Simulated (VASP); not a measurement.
# MnPd3 (I4/mmm) in VASP: single point with PBEsol

Aim: the single point of MnPd3 with PBEsol.

Everything below comes from runs of VASP 6.6.1. Logs are shortened: lines on timing, memory, paths and dates and some standing lists are left out, and cuts for length are marked.

## (1) The cell of the first run

Symmetry: I4/mmm, No. 139, tetragonal system. Conventional cell: a = 3.913 Å, b = 3.913 Å, c = 15.496 Å, α = 90.00°, β = 90.00°, γ = 90.00°. Pd (site symmetry -4m2) has 8 Pd at 2.75 to 2.77 Å and 4 Mn at 2.76 Å within 3.6 Å. Pd (site symmetry mmm) has 4 Mn at 2.75 Å and 8 Pd at 2.76 to 2.77 Å within 3.6 Å. Pd (site symmetry 4mm) has 8 Pd at 2.75 to 2.76 Å and 4 Mn at 2.77 Å within 3.6 Å. Within 3.6 Å of Mn (site symmetry 4mm) lie 12 Pd at 2.75 to 2.77 Å.

## (2) Single point, PBEsol

INCAR

```
SYSTEM = MnPd3
ALGO     = Normal         ! electronic algorithm
EDIFF    = 1E-6           ! SCF threshold, eV
ENCUT    = 500            ! plane-wave cutoff, eV
GGA      = PS             ! functional
GGA_COMPAT= .FALSE.      
ISIF     = 2              ! what is computed and relaxed
ISMEAR   = -1             ! smearing method
ISYM     = 0            
LASPH    = .TRUE.         ! aspherical terms in the spheres
LCHARG   = .FALSE.        ! write CHGCAR
LREAL    = .FALSE.        ! projectors in reciprocal space
LWAVE    = .FALSE.        ! write WAVECAR
NBANDS   = 53             ! bands
NELM     = 120            ! most SCF steps
PREC     = Accurate       ! precision mode
SIGMA    = 0.05           ! smearing width, eV
```

KPOINTS

```
k-points
0
G
  4 4 6
  0 0 0
```

POSCAR

```
MnPd3
1.0
   -1.9565000000      1.9565000000      7.7480000000
    1.9565000000     -1.9565000000      7.7480000000
    1.9565000000      1.9565000000     -7.7480000000
Pd Mn
6 2
Direct
    0.7500000000      0.2500000000      0.5000000000
    0.2500000000      0.7500000000      0.5000000000
    0.5000000000      0.0000000000      0.5000000000
    0.0000000000      0.5000000000      0.5000000000
    0.3745000000      0.3745000000      0.0000000000
    0.6255000000      0.6255000000      0.0000000000
    0.1246500000      0.1246500000      0.0000000000
    0.8753500000      0.8753500000      0.0000000000
```

Potentials or basis: VASP PAW PBE potentials, release 64 (Pd, Mn_pv).

Run with:

```bash
$ cat potpaw_PBE.64/Pd/POTCAR potpaw_PBE.64/Mn_pv/POTCAR > POTCAR
$ mpirun -np 1 vasp_std > vasp.out
```

OUTCAR:

```text
SYSTEM = MnPd3
   EDIFF = 1E-6
   ENCUT = 500
   GGA = PS
   ISIF = 2
   ISMEAR = -1
   ISYM = 0
   LASPH = .TRUE.
   LREAL = .FALSE.
   NELM = 120
   PREC = Accurate

 ion  position               nearest neighbor table
   1  0.750  0.250  0.500-   5 2.75   6 2.75   5 2.75   6 2.75   8 2.76   7 2.76   8 2.76   7 2.76
                             2 2.77   2 2.77   2 2.77   2 2.77
   2  0.250  0.750  0.500-   5 2.75   6 2.75   5 2.75   6 2.75   8 2.76   7 2.76   7 2.76   8 2.76
                             1 2.77   1 2.77   1 2.77   1 2.77
   3  0.500  0.000  0.500-   8 2.75   7 2.75   7 2.75   8 2.75   6 2.76   5 2.76   5 2.76   6 2.76
                             4 2.77   4 2.77   4 2.77   4 2.77
   4  0.000  0.500  0.500-   8 2.75   7 2.75   7 2.75   8 2.75   6 2.76   5 2.76   6 2.76   5 2.76
                             3 2.77   3 2.77   3 2.77   3 2.77
   5  0.374  0.374  0.000-   1 2.75   2 2.75   2 2.75   1 2.75   3 2.76   4 2.76   4 2.76   3 2.76
                             8 2.77   8 2.77   8 2.77   8 2.77
   6  0.626  0.626  0.000-   2 2.75   1 2.75   1 2.75   2 2.75   3 2.76   4 2.76   3 2.76   4 2.76
                             7 2.77   7 2.77   7 2.77   7 2.77
   7  0.125  0.125  0.000-   3 2.75   4 2.75   4 2.75   3 2.75   1 2.76   2 2.76   1 2.76   2 2.76
                             6 2.77   6 2.77   6 2.77   6 2.77
   8  0.875  0.875  0.000-   3 2.75   4 2.75   3 2.75   4 2.75   1 2.76   2 2.76   1 2.76   2 2.76
                             5 2.77   5 2.77   5 2.77   5 2.77

IMPORTANT INFORMATION: All symmetrisations will be switched off!
NOSYMM: (Re-)initialisation of all symmetry stuff for point group C_1.

----------------------------------------------------------------------------------------

                                     Primitive cell

  volume of cell :     118.6340

  direct lattice vectors                    reciprocal lattice vectors
    -1.956500000  1.956500000  7.748000000     0.000000000  0.255558395  0.064532783
     1.956500000 -1.956500000  7.748000000     0.255558395  0.000000000  0.064532783
     1.956500000  1.956500000 -7.748000000     0.255558395  0.255558395  0.000000000

  length of vectors
     8.227228482  8.227228482  8.227228482     0.263580298  0.263580298  0.361414148

  position of ions in fractional coordinates (direct lattice)
     0.750000000  0.250000000  0.500000000
     0.250000000  0.750000000  0.500000000
     0.500000000  0.000000000  0.500000000
     0.000000000  0.500000000  0.500000000
     0.374500000  0.374500000  0.000000000
     0.625500000  0.625500000  0.000000000
     0.124650000  0.124650000  0.000000000
     0.875350000  0.875350000  0.000000000

  ion indices of the primitive-cell ions
   primitive index   ion index
                 1           1
                 2           2
                 3           3
                 4           4
                 5           5
                 6           6
                 7           7
                 8           8

----------------------------------------------------------------------------------------

 KPOINTS: k-points

Automatic generation of k-mesh.
 Grid dimensions read from file:
 generate k-points for:    4    4    6

 Generating k-lattice:

  Cartesian coordinates                     Fractional coordinates (reciprocal lattice)
     0.000000000  0.063889599  0.016133196     0.250000000  0.000000000  0.000000000
     0.063889599  0.000000000  0.016133196     0.000000000  0.250000000  0.000000000
     0.042593066  0.042593066  0.000000000     0.000000000  0.000000000  0.166666667

  Length of vectors
     0.065895074  0.065895074  0.060235691

  Shift w.r.t. Gamma in fractional coordinates (k-lattice)
     0.000000000  0.000000000  0.000000000

 -----------------------------------------------------------------------------
|                                                                             |
|           W    W    AA    RRRRR   N    N  II  N    N   GGGG   !!!           |
|           W    W   A  A   R    R  NN   N  II  NN   N  G    G  !!!           |
|           W    W  A    A  R    R  N N  N  II  N N  N  G       !!!           |
|           W WW W  AAAAAA  RRRRR   N  N N  II  N  N N  G  GGG   !            |
|           WW  WW  A    A  R   R   N   NN  II  N   NN  G    G                |
|           W    W  A    A  R    R  N    N  II  N    N   GGGG   !!!           |
|                                                                             |
|     Your reciprocal lattice and k-lattice belong to different lattice       |
|     classes:                                                                |
|                                                                             |
|        The reciprocal lattice is body-centered tetragonal,                  |
|        whereas your k-lattice is base-centered monoclinic.                  |
|                                                                             |
|     Results are often still useful ...                                      |
|                                                                             |
 -----------------------------------------------------------------------------

 WARNING: IBZKPT: internal override: KBLOWUP is changed to .FALSE.
      ... skipping the blow-up phase ...

 Subroutine IBZKPT returns following result:
 ===========================================

 Found     52 irreducible k-points:

 Following reciprocal coordinates:
            Coordinates               Weight
  0.000000  0.000000  0.000000      1.000000
  0.250000  0.000000  0.000000      2.000000
  0.500000  0.000000  0.000000      1.000000
  0.000000  0.250000  0.000000      2.000000
  0.250000  0.250000  0.000000      2.000000
  0.500000  0.250000  0.000000      2.000000
[... 16 lines left out ...]
  0.000000 -0.250000  0.166667      2.000000
  0.250000 -0.250000  0.166667      2.000000
 [... further k-points ...]
   k-points           NKPTS =     52   k-points in BZ     NKDIM =     52   number of bands    NBANDS=     53
   number of dos      NEDOS =    301   number of ions     NIONS =      8
   total plane-waves  NPLWV = 216000
   dimension x,y,z NGX =    60 NGY =   60 NGZ =   60
   dimension x,y,z NGXF=   120 NGYF=  120 NGZF=  120
   ions per type =               6   2
   NGX,Y,Z   is equivalent  to a cutoff of  12.12, 12.12, 12.12 a.u.
   NGXF,Y,Z  is equivalent  to a cutoff of  24.25, 24.25, 24.25 a.u.
 SYSTEM =  MnPd3
   PREC   = accura    normal or accurate (medium, high low for compatibility)
   ISTART =      0    job   : 0-new  1-cont  2-samecut
   ICHARG =      2    charge: 1-file 2-atom 10-const
   ISPIN  =      1    spin polarized calculation?
   LNONCOLLINEAR =      F non collinear calculations
   LSORBIT =      F    spin-orbit coupling
   LASPH  =      T    aspherical Exc in radial PAW
   ENCUT  =  500.0 eV  36.75 Ry    6.06 a.u.  15.00 15.00 15.00*2*pi/ulx,y,z
   NELM   =    120;   NELMIN=  2; NELMDL= -5     # of ELM steps
   EDIFF  = 0.1E-05   stopping-criterion for ELM
   LREAL  =      F    real-space projection
   EDIFFG = 0.1E-04   stopping-criterion for IOM
   NSW    =      0    number of steps for IOM
   IBRION =     -1    ionic relax: 0-MD 1-quasi-New 2-CG
   NFREE  =      0    steps in history (QN), initial steepest desc. (CG)
   ISIF   =      2    stress and relaxation
   ISYM   =      0    0-nonsym 1-usesym 2-fastsym
   POTIM  = 0.5000    time-step for ionic-motion
   TEBEG  =    0.0;   TEEND  =   0.0 temperature during run
   PSTRESS=    0.0 pullay stress
   NELECT =      86.0000    total number of electrons
   NUPDOWN=      -1.0000    fix difference up-down
   EMIN   =  10.00;   EMAX   =-10.00  energy-range for DOS
   EFERMI =   0.00;   METHOD = LEGACY
   ISMEAR =    -1;   SIGMA  =   0.05  broadening in eV -4-tet -1-fermi 0-gaus
   EFERMI_NEDOS =   21; number of points for ismear=-14 and -15
   IALGO  =     38    algorithm
   IMIX   =      4    mixing-type and parameters
     AMIX     =   0.40;   BMIX     =  1.00
     AMIX_MAG =   1.60;   BMIX_MAG =  1.00
  volume/ion in A,a.u.               =      14.83       100.07
  Fermi-wavevector in a.u.,A,eV,Ry     =   1.470634  2.779095 29.426188  2.162764
  Thomas-Fermi vector in A             =   2.585867
   LORBIT       =      0    0 simple, 1 ext, 2 COOP (PROOUT), +10 PAW based schemes
   GGA     = PS    functional components
   LHFCALC =     F    Hartree Fock is set to
   AEXX    =    0.0000 exact exchange contribution
   IVDW    =     0    specifies the selected vdW correction
   LEPSILON=     F    determine dielectric tensor
   LRPA    =     F    only Hartree local field effects (RPA)
 non-spin polarized calculation
  energy-cutoff  :      500.00
  volume of cell :      118.63
 maximum number of plane-waves:      3036
   NGX = 29   NGY = 29   NGZ = 29

 number of electron      86.0000001 magnetization

 Free energy of the ion-electron system (eV)
  ---------------------------------------------------
  ext. energy  EPLUGINS =         0.00000000
  ---------------------------------------------------
  free energy    TOTEN  =       -53.24331246 eV

  energy without entropy =      -53.07570859  energy(sigma->0) =      -53.15951053

 E-fermi :   9.0507     XC(G=0): -13.0959

 val. band max:        9.0501088360   @ k =  -0.2500  -0.2500   0.1667
 cond. band min:       9.0518884134   @ k =   0.5000  -0.2500   0.1667
 fundamental gap:      0.0017795774
 Fermi energy:         9.0507236095

 k-point     1 :       0.0000    0.0000    0.0000
  band No.  band energies     occupation
      1     -38.8519      2.00000
      2     -38.8500      2.00000
      3     -38.8361      2.00000
      4     -38.8360      2.00000
      5     -38.8038      2.00000
      6     -38.8037      2.00000
[... 45 lines left out ...]
     52      13.9038      0.00000
     53      13.9099      0.00000

 k-point     2 :       0.2500    0.0000    0.0000
  band No.  band energies     occupation
      1     -38.8516      2.00000
      2     -38.8501      2.00000
      3     -38.8367      2.00000
      4     -38.8367      2.00000
      5     -38.8044      2.00000
      6     -38.8044      2.00000
[... 45 lines left out ...]
     52      13.7507      0.00000
     53      14.7691      0.00000
[... 1174 lines left out ...]
     52      13.2255      0.00000
     53      13.4890      0.00000

 k-point    24 :       0.2500   -0.2500    0.1667
  band No.  band energies     occupation
      1     -38.8514      2.00000
      2     -38.8503      2.00000
      3     -38.8375      2.00000
      4     -38.8373      2.00000
      5     -38.8049      2.00000
      6     -38.8049      2.00000
[... 45 lines left out ...]
     52      14.6137      0.00000
     53      14.6205      0.00000

 [... further k-points ...]
[... 5 lines left out ...]
  --------------------------------------------------------------------------------------
  -------------------------------------------------------------------------------------
  Total      -12.0111769    -12.0112323    -11.4076594     -0.0439435     -0.0340259     -0.0340491
  in kB     -162.2134413   -162.2141894   -154.0628124     -0.5934656     -0.4595269     -0.4598408
  external PRESSURE =    -159.4968144 kB  Pullay stress =       0.0000000 kB

 VOLUME and BASIS-vectors are now :
 -----------------------------------------------------------------------------
  energy-cutoff  :      500.00
  volume of cell :      118.63
      direct lattice vectors                 reciprocal lattice vectors
    -1.956500000  1.956500000  7.748000000     0.000000000  0.255558395  0.064532783
     1.956500000 -1.956500000  7.748000000     0.255558395  0.000000000  0.064532783
     1.956500000  1.956500000 -7.748000000     0.255558395  0.255558395  0.000000000

 POSITION                                       TOTAL-FORCE (eV/Angst)
 -----------------------------------------------------------------------------------
      0.00000      1.95650      3.87400         0.003314     -0.003314      0.000001
      1.95650      0.00000      3.87400        -0.003313      0.003314     -0.000007
      0.00000      1.95650      0.00000         0.000000     -0.000000      0.000007
      1.95650      0.00000      0.00000         0.000000      0.000001     -0.000001
      0.00000      0.00000      5.80325         0.000908      0.000908      0.163487
      0.00000      0.00000      9.69275        -0.000909     -0.000909     -0.163482
      0.00000      0.00000      1.93158        -0.000823     -0.000821      0.258969
      0.00000      0.00000     13.56442         0.000822      0.000822     -0.258972
 -----------------------------------------------------------------------------------
    total drift:                                0.000000     -0.000000     -0.000001

  FREE ENERGIE OF THE ION-ELECTRON SYSTEM (eV)
  ---------------------------------------------------
  free  energy   TOTEN  =       -53.2433124630 eV

  energy  without entropy=      -53.0757085946  energy(sigma->0) =      -53.15951053
```

Run time: 35 min. Hardware: 1 thread of Oxide Virtual Turin-like, shared host; peak memory 0.58 GiB.

Results:

```
Free energy            : -53.2433 eV
Pressure               : -15.9 GPa
Largest force          : 0.259 eV/Å
Band gap on the k mesh : zero (bands 43 and 44 overlap by 0.49 eV)
```

Forces on the atoms (eV/Å):
```
Pd   0.003 -0.003  0.000
Pd  -0.003  0.003  0.000
Pd   0.000  0.000  0.000
Pd   0.000  0.000  0.000
Pd   0.001  0.001  0.163
Pd  -0.001 -0.001 -0.163
Mn  -0.001 -0.001  0.259
Mn   0.001  0.001 -0.259
```

Caveat: the cell stands under tension; the PAW data sets were made with another functional, which shifts forces and pressure a little; the run has no spin polarisation.
